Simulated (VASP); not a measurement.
# A VASP study of InBi (optB86b-vdW): structure first, properties next

How well does optB86b-vdW reproduce what experiment finds for InBi? The cell is relaxed first, and properties follow on it. The steps: first try, relaxing cell and atoms (optB86b-vdW), density, ELF and potential (optB86b-vdW), band structure (optB86b-vdW), total and projected DOS (optB86b-vdW), bands along the symmetry lines (optB86b-vdW + SOC), volume scan with optB86b-vdW, fit for optB86b-vdW and optical spectrum (optB86b-vdW). The start is a cell from a database of measured crystal structures.

Program: VASP 6.6.1. Level of theory: optB86b-vdW; plane waves and PAW (In_d, Bi_d), in the first sound run; inputs show where later runs differ. Results are calculated unless marked as measured.

The experiments to compare with:

“Extremely large magnetoresistance induced by hidden three-dimensional Dirac bands in nonmagnetic semimetal InBi” (2018, arxiv:1811.09383) reports for InBi, layered tetragonal, by single crystal X-ray diffraction (single crystal grown by modified horizontal Bridgman technique): lattice constant c 4.776 Å.

This is a report of a sequence of runs, with most program output left out.

### Step 1. The structure

Before any relaxation, the start is as follows. Symmetry: P4/nmm, No. 129, tetragonal system. The conventional cell has a = 5.005 Å, b = 5.005 Å, c = 4.771 Å, α = 90.00°, β = 90.00°, γ = 90.00°. Nearest to In lie 4 Bi at 3.13 Å. Nearest to Bi lie 4 In at 3.13 Å. Farther neighbours are not listed.

### Step 2. First try

This run is made with a changed input; what comes of it follows.

Input file INCAR:

```
SYSTEM = InBi
PREC = Normal
ENCUT = 250
EDIFF = 1E-06
NELM = 89
ISMEAR = 1
SIGMA = 0.2
LREAL = .FALSE.
ALGO = Normal
GGA = MK
AGGAC = 0
LUSE_VDW = .TRUE.
PARAM1 = 0.1234
PARAM2 = 1
LASPH = .TRUE.
NBANDS = 34
LORBIT = 11
LWAVE = .FALSE.
LCHARG = .FALSE.
KPAR = 4
IBRION = 2
NSW = 30
ISIF = 3
EDIFFG = -0.01
```

Input file POSCAR:

```
InBi
1.0
    5.0050000000      0.0000000000      0.0000000000
    0.0000000000      5.0050000000      0.0000000000
    0.0000000000      0.0000000000      4.7710000000
In Bi
2 2
Direct
    0.0000000000      0.0000000000      0.0000000000
    0.5000000000      0.5000000000      0.0000000000
    0.0000000000      0.5000000000      0.3930000000
    0.5000000000      0.0000000000      0.6070000000
```

Input file KPOINTS:

```
Automatic mesh
0
Gamma
5 5 5
0 0 0
```

PAW data sets: In_d and Bi_d (PBE family, release 64).

Command:

```sh
> mpirun -np 4 vasp_std
```

Run time: 97 s. Hardware: 4 MPI ranks of Intel Xeon Platinum 8259CL at 2.50GHz (Skylake/Cascade Lake), shared host; peak memory 0.98 GiB; 6.4 min of CPU time.

Convergence was reached, but on settings outside the sound range, so the numbers are no properties of the crystal.

The fault in the input: cell relaxed at a low cutoff (ENCUT = 250 and PREC = "Normal"). Relax cells at about 1.3 times the default cutoff with PREC = Accurate.

### Step 3. Relaxing cell and atoms (optB86b-vdW)

The start need not lie at this functional's minimum. ISIF = 3 frees volume, shape and positions, and EDIFFG sets the threshold on forces and stress at which the search stops.

Changes to INCAR since step 2:

```diff
@@ -1,6 +1,6 @@
 SYSTEM = InBi
-PREC = Normal
-ENCUT = 250
+PREC = Accurate
+ENCUT = 400
 EDIFF = 1E-06
-NELM = 89
+NELM = 100
 ISMEAR = 1
@@ -21,3 +21,3 @@
 IBRION = 2
-NSW = 30
+NSW = 60
 ISIF = 3
```

POSCAR is that of step 2.

KPOINTS is that of step 2.

Command:

```sh
> mpirun -np 4 vasp_std
```

The job ended after 8.3 min (4 MPI ranks; peak memory 1.8 GiB; 33 min of CPU time).

The k-mesh is coarse for a metal. The PAW data sets were made with PBE, which is usual practice but a small mismatch for other functionals. The run keeps the 16 symmetry operations of its start, so it cannot find a distortion of lower symmetry.

The steps of the relaxation:

```
step  energy less that of the first step (eV)  largest force (eV/Å)  pressure (GPa)  volume (Å³)
   1                                   0.0000                0.2167            0.23       119.51
   2                                  -0.0090                0.1384           -0.11       120.26
   3                                  -0.0126                0.0652           -0.46       121.00
   4                                  -0.0161                0.0558            0.08       119.51
   5                                  -0.0161                0.0583            0.10       119.51
   6                                  -0.0161                0.0573            0.07       119.55
   7                                  -0.0165                0.0386            0.02       119.60
   8                                  -0.0168                0.0105           -0.06       119.68
   9                                  -0.0170                0.0077            0.01       119.40
  10                                  -0.0172                0.0055            0.06       119.26
  11                                  -0.0172                0.0048            0.07       119.20
  12                                  -0.0173                0.0045           -0.04       119.38
```

```csv
"conventional cell, symmetrised",before,after,change
a (Å),5.005,4.964,-0.8 %
b (Å),5.005,4.964,-0.8 %
c (Å),4.771,4.845,+1.6 %
volume (Å³/atom),29.88,29.84,-0.1 %
```

The atoms that moved most (Å, as changes of fractional coordinates times the final cell):

```
atom     dx     dy      dz  length
 Bi4  0.000  0.000  -0.051   0.051
 Bi3  0.000  0.000   0.051   0.051
```

The relaxed structure:

```
In Bi
1.0
     4.96361    0.00000    0.00000
     0.00000    4.96361    0.00000
     0.00000    0.00000    4.84546
In Bi
2 2
Cartesian
  0.0000 0.0000 0.0000
  2.4818 2.4818 0.0000
  0.0000 2.4818 1.9556
  2.4818 0.0000 2.8898
```

Numbers from this step:

```yaml
electrons: 56
bands: 34
irreducible_k_points: 18
symmetry_operations: 16
free_energy_toten: -0.3928 eV
energy_at_zero_smearing: -0.3939 eV
fermi_energy: 6.753 eV
pressure: -0.03740 GPa
metallic: yes
scf_cycles_over_all_ionic_steps: 76
```

It ends with a largest force of 0.005 eV/Å and a pressure of -0.04 GPa. The volume lies -0.1 % from that of the database's start, which holds the thermal and zero-point expansion of its experiment.

### Step 4. Density, ELF and potential (optB86b-vdW)

The relaxed cell gets a fresh self-consistent run, on a basis set for its own volume, to fix the density and to check the remaining stress.

Changes to INCAR since step 3:

```diff
@@ -18,7 +18,5 @@
 LWAVE = .FALSE.
-LCHARG = .FALSE.
-KPAR = 4
-IBRION = 2
-NSW = 60
-ISIF = 3
-EDIFFG = -0.01
+LCHARG = .TRUE.
+ISIF = 2
+LELF = .TRUE.
+LVHAR = .TRUE.
```

Input file POSCAR:

```
InBi
1.0
    4.9636114921      0.0000000000      0.0000000000
    0.0000000000      4.9636114921      0.0000000000
    0.0000000000      0.0000000000      4.8454605120
In Bi
2 2
Direct
    0.0000000000      0.0000000000      0.0000000000
    0.5000000000      0.5000000000      0.0000000000
    0.0000000000      0.5000000000      0.4036044969
    0.5000000000      0.0000000000      0.5963955031
```

KPOINTS is that of step 3.

Command:

```sh
> mpirun -np 4 vasp_std
```

The job ended after 16 s (4 MPI ranks; peak memory 0.95 GiB; 63 s of CPU time).

This step gave:

* SCF cycles: 11
* bands: 36
* free energy (TOTEN): -0.3930 eV
* energy at zero smearing: -0.3941 eV
* pressure: -0.03579 GPa

Valence electrons inside each PAW sphere by angular momentum. Sphere charges, by row:

```csv
atom,s (e),p (e),d (e),tot (e)
In1,0.998,0.488,9.853,11.34
In2,0.998,0.488,9.853,11.34
Bi3,1.532,1.341,9.911,12.78
Bi4,1.532,1.341,9.911,12.78
```

Electrostatic potential energy in the ac plane at fractional y = 0.000, with atoms of In and Bi within 0.2 Å of it. With pseudopotentials it is smooth inside the atoms' cores, unlike the true potential.

Values in eV, 13 rows by 14 columns, each cell a mean:
```
-90 -71 -33  -5   1   2   2   2   2   2  -1 -14 -51 -83
-55 -38 -14  -2   0  -1  -2  -3  -2   0   0  -5 -24 -48
-13  -7  -2  -1  -2 -11 -25 -29 -19  -5  -1  -1  -4 -10
  0   1   1  -1  -9 -42 -70 -77 -60 -25  -4   0   1   0
  3   3   2  -2 -20 -66 -93 -96 -86 -44  -8   0   2   3
  3   3   2  -2 -19 -66 -93 -96 -86 -44  -8   0   3   3
  4   3   2   0  -9 -40 -68 -75 -59 -24  -3   1   3   3
  3   3   3   1  -1 -10 -24 -28 -18  -5   0   2   3   3
  2   2   2   2   1   0  -2  -2  -1   1   2   2   2   2
 -4  -2   0   2   3   2   2   2   2   3   2   1   0  -3
-33 -21  -6   0   2   3   3   3   3   3   1  -2 -12 -28
-77 -58 -24  -3   1   3   4   4   3   3   0  -9 -39 -69
-95 -79 -39  -6   1   3   3   3   3   2  -1 -17 -57 -90
```
Columns run along a (5.0 Å; values clipped at the 3rd and 97th percentile), rows up along c (4.8 Å). Atoms in or near the plane, at fractional coordinates: In at (0.00, 0.00), Bi at (0.50, 0.60).

Valence density in the ac plane at fractional y = 0.000, with atoms of In and Bi within 0.2 Å of it. It is the smooth field of the valence electrons, not physical close to the nuclei.

Ten even steps from '_' (0 e/Å³) to '@' (11 e/Å³), each cell a mean:
```
##==..__________________::**
::..______________________..
____________________________
__________..----::__________
__________::**%%==..________
__________::**##==..________
__________..----::__________
____________________________
____________________________
____________________________
..__________________________
++::____________________..==
@@++..__________________::##
```
Columns run along a (5.0 Å), rows up along c (4.8 Å). Atoms in or near the plane, at fractional coordinates: In at (0.00, 0.00), Bi at (0.50, 0.60).

ELF in the ac plane at fractional y = 0.000, with atoms of In and Bi within 0.2 Å of it. It is the smooth field of the valence electrons, not physical close to the nuclei.

Ten even steps from '0' (0.03) to '9' (0.57), each cell a mean:
```
01545444444530
34556666665553
55566788876545
44567865797644
22468746497632
01369746497521
00268976897410
11147999986311
33224788863223
44321345421244
55431111112455
02543100023541
20444222234520
```
Columns run along a (5.0 Å), rows up along c (4.8 Å). Atoms in or near the plane, at fractional coordinates: In at (0.00, 0.00), Bi at (0.50, 0.60).

In this run the pressure is -0.04 GPa, small enough to go on.

### Step 5. Band structure (optB86b-vdW)

Levels along the symmetry lines show where the bands peak and cross; KPOINTS_OPT computes them in the converged potential.

Changes to INCAR since step 4:

```diff
@@ -15,8 +15,6 @@
 LASPH = .TRUE.
-NBANDS = 34
+NBANDS = 42
 LORBIT = 11
 LWAVE = .FALSE.
-LCHARG = .TRUE.
-ISIF = 2
-LELF = .TRUE.
-LVHAR = .TRUE.
+LCHARG = .FALSE.
+KPAR = 4
```

POSCAR is that of step 4.

KPOINTS is that of step 4.

Input file KPOINTS_OPT:

```
Line mode
16
Line-mode
Reciprocal
  0.00000000   0.00000000   0.00000000 GAMMA
  0.00000000   0.50000000   0.00000000 X

  0.00000000   0.50000000   0.00000000 X
  0.50000000   0.50000000   0.00000000 M

  0.50000000   0.50000000   0.00000000 M
  0.00000000   0.00000000   0.00000000 GAMMA

  0.00000000   0.00000000   0.00000000 GAMMA
  0.00000000   0.00000000   0.50000000 Z

  0.00000000   0.00000000   0.50000000 Z
  0.00000000   0.50000000   0.50000000 R

  0.00000000   0.50000000   0.50000000 R
  0.50000000   0.50000000   0.50000000 A

  0.50000000   0.50000000   0.50000000 A
  0.00000000   0.00000000   0.50000000 Z

  0.00000000   0.50000000   0.00000000 X
  0.00000000   0.50000000   0.50000000 R

  0.50000000   0.50000000   0.00000000 M
  0.50000000   0.50000000   0.50000000 A
```

Command:

```sh
> mpirun -np 4 vasp_std
```

Elapsed: 83 s, on 4 MPI ranks; peak memory 1.6 GiB; 5.5 min of CPU time.

Spin-orbit coupling is off here; with elements this heavy it splits and shifts levels by tenths of an eV or more.

This step gave:

```
bands    : 42
pressure : -0.03564 GPa
```

Electronic bands along the path, in eV, zero at the Fermi level; # counts the bands kept:

```csv
point,#3,#4,#5,#6,#7,#8,#9,#10
Γ,-3.11,-2.55,-2.01,0.96,1.35,1.35,3.33,3.33
0.47 of the way,-2.73,-1.92,-0.56,-0.18,0.38,2.00,2.30,3.10
X,-1.58,-1.58,-1.45,-1.45,1.49,1.49,2.95,2.95
0.47 of the way,-1.41,-1.41,-0.73,-0.73,1.89,1.89,2.53,2.53
M,-0.81,-0.81,0.58,0.58,0.69,0.69,0.89,0.89
0.47 of the way,-1.91,-1.56,-0.83,0.35,1.00,1.26,2.45,3.41
Γ,-3.11,-2.55,-2.01,0.96,1.35,1.35,3.33,3.33
0.53 of the way,-2.60,-2.32,-0.29,0.47,0.47,0.57,2.10,3.08
Z,-1.74,-1.74,-0.79,-0.79,-0.69,1.23,2.92,3.62
0.47 of the way,-1.84,-1.44,-1.03,-0.57,0.74,2.06,2.58,2.59
R,-1.08,-1.08,-0.60,-0.60,0.17,0.17,2.08,2.08
0.47 of the way,-3.01,-3.01,-1.74,-1.74,2.14,2.14,4.21,4.21
A,-3.95,-3.95,-3.44,-3.44,4.28,4.28,5.91,5.91
0.53 of the way,-3.11,-3.04,-0.85,-0.18,0.84,2.13,2.92,3.60
Z,-1.74,-1.74,-0.79,-0.79,-0.69,1.23,2.92,3.62
jump to X,-1.58,-1.58,-1.45,-1.45,1.49,1.49,2.95,2.95
0.53 of the way,-1.55,-1.55,-1.06,-1.06,1.34,1.34,3.14,3.14
R,-1.08,-1.08,-0.60,-0.60,0.17,0.17,2.08,2.08
jump to M,-0.81,-0.81,0.58,0.58,0.69,0.69,0.89,0.89
0.47 of the way,-2.42,-2.42,-1.97,-1.97,3.25,3.25,3.26,3.26
A,-3.95,-3.95,-3.44,-3.44,4.28,4.28,5.91,5.91
```

Of the projections kept (In, Bi), the largest for each band there; the rest of the weight can lie on other orbitals:

```csv
point,#3,#4,#5,#6,#7,#8,#9,#10
Γ,Bi 0.70,In 0.97,Bi 0.69,Bi 0.93,Bi 0.80,Bi 0.80,In 0.59,In 0.59
X,Bi 0.74,Bi 0.74,Bi 0.72,Bi 0.72,In 0.57,In 0.57,Bi 0.57,Bi 0.57
M,Bi 0.67,Bi 0.67,Bi 0.53,Bi 0.53,In 0.53,In 0.53,Bi 0.59,Bi 0.59
Γ,Bi 0.70,In 0.97,Bi 0.69,Bi 0.93,Bi 0.80,Bi 0.80,In 0.59,In 0.59
Z,Bi 0.93,Bi 0.93,In 0.63,In 0.63,Bi 0.89,In 0.80,In 0.61,Bi 0.83
R,Bi 0.69,Bi 0.69,Bi 0.83,Bi 0.83,In 0.56,In 0.56,In 0.78,In 0.78
```

There is no gap at this level.

### Step 6. Total and projected DOS (optB86b-vdW)

A density of states needs more k-points than a total energy; ISMEAR = -5 takes tetrahedra, and LORBIT projects the states on the PAW spheres. The mesh is finer than in the run before.

Changes to INCAR since step 5:

```diff
@@ -5,3 +5,3 @@
 NELM = 100
-ISMEAR = 1
+ISMEAR = -5
 SIGMA = 0.2
@@ -20 +20,2 @@
 KPAR = 4
+NEDOS = 2001
```

POSCAR is that of step 5.

Input file KPOINTS:

```
Automatic mesh
0
Gamma
7 7 7
0 0 0
```

Command:

```sh
> mpirun -np 4 vasp_std
```

Elapsed: 51 s, on 4 MPI ranks; peak memory 1.8 GiB.

With tetrahedra the forces and stress of a metal are not exact derivatives of the energy.

This step gave:

| Item | Value |
| --- | --- |
| irreducible k-points | 40 |
| free energy (TOTEN) | -0.2971 eV |
| Fermi energy | 7.000 eV |
| pressure | 0.06783 GPa |
| DOS at the Fermi level | 0.7855 states/eV/cell |

The density of states has structure finer than the step of the table below, so its rows give means over 1 eV, whole bins alone (the curve runs from -12.0 to 3.83 eV). Peaks (eV: height): total -10.5: 3.84, -1.2: 3.62, 2.8: 3.74, 3.3: 3.93; Bi p -1.7: 0.970, -1.2: 1.02, -0.6: 1.09, 2.8: 0.812; In p 1.7: 0.392, 2.3: 0.520, 2.8: 0.708, 3.3: 0.889; In s -5.7: 1.00, -5.2: 0.998, -1.7: 0.311, -1.2: 0.327; Bi s -11.2: 1.24, -10.5: 2.68.

States under -12.0 eV and over 3.8 eV are left out. Density of states against energy, zero at the Fermi level; means over each step; values in states/eV/cell:

```
energy (eV)   total     Bi p    In p     In s     Bi s     Bi d     In d
        -11    2.02  0.00905  0.0231   0.0368     1.33  0.00143   0.0407
        -10    1.45  0.00748  0.0135   0.0272     1.03   9.7e-4   0.0297
         -9       0        0       0        0        0        0        0
         -8       0        0       0        0        0        0        0
         -7  0.0125  0.00115  8.4e-5  0.00395  0.00152   1.8e-5   4.7e-5
         -6    1.56    0.166  0.0213    0.543   0.0891  0.00562  0.00884
         -5    1.97    0.193  0.0437    0.730    0.122   0.0112  0.00939
         -4   0.646    0.112  0.0476    0.140   0.0110  0.00412  0.00253
         -3    1.71    0.441   0.192   0.0771   0.0215   0.0102   0.0124
         -2    2.68    0.739   0.268    0.181   0.0437   0.0180   0.0288
         -1    2.63    0.765   0.273    0.180   0.0547   0.0232   0.0363
          0    1.42    0.427   0.165   0.0971   0.0254   0.0170   0.0190
          1    2.04    0.567   0.204    0.210   0.0422   0.0341   0.0280
          2    2.48    0.583   0.358    0.124   0.0371   0.0632   0.0412
          3    3.16    0.650   0.621   0.0803   0.0286   0.0869   0.0545
```

The finer mesh and the other smearing move the Fermi level by +0.25 eV from the 5×5×5 run, one measure of the sampling error in the zero of the bands above. Of the states within 0.3 eV of the Fermi level, the largest shares in the PAW spheres are Bi p 29 %, In p 12 % and In s 7 %. The rest lies in smaller channels or between the spheres.

### Step 7. Bands along the symmetry lines (optB86b-vdW + SOC)

This step: optB86b-vdW, spin-orbit coupling; plane waves and PAW (In_d, Bi_d) (VASP 6.6.1).

Levels along the symmetry lines show where the bands peak and cross; KPOINTS_OPT computes them in the converged potential. Spin-orbit coupling needs spinors and the noncollinear program, where each band holds one electron.

Changes to INCAR since step 6:

```diff
@@ -5,3 +5,3 @@
 NELM = 100
-ISMEAR = -5
+ISMEAR = 1
 SIGMA = 0.2
@@ -15,3 +15,7 @@
 LASPH = .TRUE.
-NBANDS = 42
+LNONCOLLINEAR = .TRUE.
+MAGMOM = 0 0 0 0 0 0 0 0 0 0 0 0
+NBANDS = 68
+GGA_COMPAT = .FALSE.
+LSORBIT = .TRUE.
 LORBIT = 11
@@ -20,2 +24 @@
 KPAR = 4
-NEDOS = 2001
```

POSCAR is that of step 6.

Input file KPOINTS:

```
Automatic mesh
0
Gamma
4 4 4
0 0 0
```

KPOINTS_OPT is that of step 5.

Command:

```sh
> mpirun -np 4 vasp_ncl
```

Wall time 4.8 min (4 MPI ranks); peak memory 2.7 GiB.

Numbers from this step:

* SCF cycles: 12
* bands: 68
* irreducible k-points: 18
* free energy (TOTEN): -2.076 eV
* energy at zero smearing: -2.075 eV
* Fermi energy: 7.030 eV
* pressure: 1.034 GPa

On-site spin-orbit energy by atom:

| atom | on-site spin-orbit energy (eV) |
| --- | --- |
| In1 | -0.08 |
| In2 | -0.08 |
| Bi3 | -1.74 |
| Bi4 | -1.74 |

The electronic bands at the labelled points (eV, zero at the Fermi level; # counts the bands kept):

```
          point     #9    #10    #11    #12    #13    #14   #15   #16
              Γ  -2.50  -2.50   0.43   0.43   0.64   0.64  1.70  1.70
0.47 of the way  -1.10  -1.10  -0.28  -0.28   0.16   0.16  1.60  1.60
              X  -1.35  -1.35  -1.35  -1.35   1.23   1.23  1.23  1.23
0.47 of the way  -1.16  -1.16  -0.70  -0.70   1.41   1.41  1.52  1.52
              M  -0.08  -0.08  -0.08  -0.08   0.65   0.65  0.65  0.65
0.47 of the way  -1.01  -1.01  -0.07  -0.07   0.68   0.68  1.12  1.12
              Γ  -2.50  -2.50   0.43   0.43   0.64   0.64  1.70  1.70
0.53 of the way  -1.01  -1.01   0.00   0.00   0.45   0.45  0.55  0.55
              Z  -1.30  -1.30  -1.02  -1.02  -0.71  -0.71  0.96  0.96
0.47 of the way  -1.17  -1.17  -0.99  -0.99   0.38   0.38  1.60  1.60
              R  -0.77  -0.77  -0.77  -0.77   0.05   0.05  0.05  0.05
0.47 of the way  -2.04  -2.04  -2.00  -2.00   1.66   1.66  1.86  1.86
              A  -3.64  -3.64  -3.64  -3.64   3.56   3.56  3.56  3.56
0.53 of the way  -1.28  -1.28  -0.50  -0.50   0.55   0.55  1.83  1.83
              Z  -1.30  -1.30  -1.02  -1.02  -0.71  -0.71  0.96  0.96
      jump to X  -1.35  -1.35  -1.35  -1.35   1.23   1.23  1.23  1.23
0.53 of the way  -1.16  -1.16  -1.16  -1.16   1.04   1.04  1.04  1.04
              R  -0.77  -0.77  -0.77  -0.77   0.05   0.05  0.05  0.05
      jump to M  -0.08  -0.08  -0.08  -0.08   0.65   0.65  0.65  0.65
0.47 of the way  -2.19  -2.19  -2.19  -2.19   2.42   2.42  2.42  2.42
              A  -3.64  -3.64  -3.64  -3.64   3.56   3.56  3.56  3.56
```

Of the projections kept (In, Bi), the largest for each band there; the rest of the weight can lie on other orbitals:

```
point       #9      #10      #11      #12      #13      #14      #15      #16
    Γ  Bi 0.73  Bi 0.73  Bi 0.81  Bi 0.81  Bi 0.87  Bi 0.87  Bi 0.77  Bi 0.77
    X  Bi 0.70  Bi 0.70  Bi 0.70  Bi 0.70  In 0.60  In 0.60  In 0.60  In 0.60
    M  In 0.56  In 0.56  In 0.56  In 0.56  In 0.54  In 0.54  In 0.54  In 0.54
    Γ  Bi 0.73  Bi 0.73  Bi 0.81  Bi 0.81  Bi 0.87  Bi 0.87  Bi 0.77  Bi 0.77
    Z  In 0.51  In 0.51  In 0.70  In 0.70  Bi 0.89  Bi 0.89  In 0.80  In 0.80
    R  Bi 0.68  Bi 0.68  Bi 0.68  Bi 0.68  In 0.52  In 0.52  In 0.52  In 0.52
```

Force by atom:

```
atom  x (eV/Å)  y (eV/Å)  z (eV/Å)    size
 In1    0.0000    0.0000    0.0000  0.0000
 In2    0.0000    0.0000    0.0000  0.0000
 Bi3    0.0000    0.0000    0.0652  0.0652
 Bi4    0.0000    0.0000   -0.0652  0.0652
```

At these settings, which differ from those of the relaxation, the cell is under a pressure of 1.0 GPa. Part of this is the spin-orbit coupling, so a relaxation with it would give a larger cell.

[end of part 1 of 2]

[Lines on the potential files, build, host, timing and source positions are cut from VASP's logs without a mark.]

[Logs are printed without paths, hosts, clocks, repeated set-up lines and the standing remarks that a program may print on its own settings, such as how far it seeks lower states.]

[Hosts, paths, dates, database ids (printed as entryN), source tags and the programs' standing remarks are cut or masked in the printed files.]

[A measured line is paired with the nearest computed mode of its activity, which favours agreement.]

[In band tables of VASP the shares of atoms and orbitals are scaled to a sum of 1 inside the atoms' spheres.]
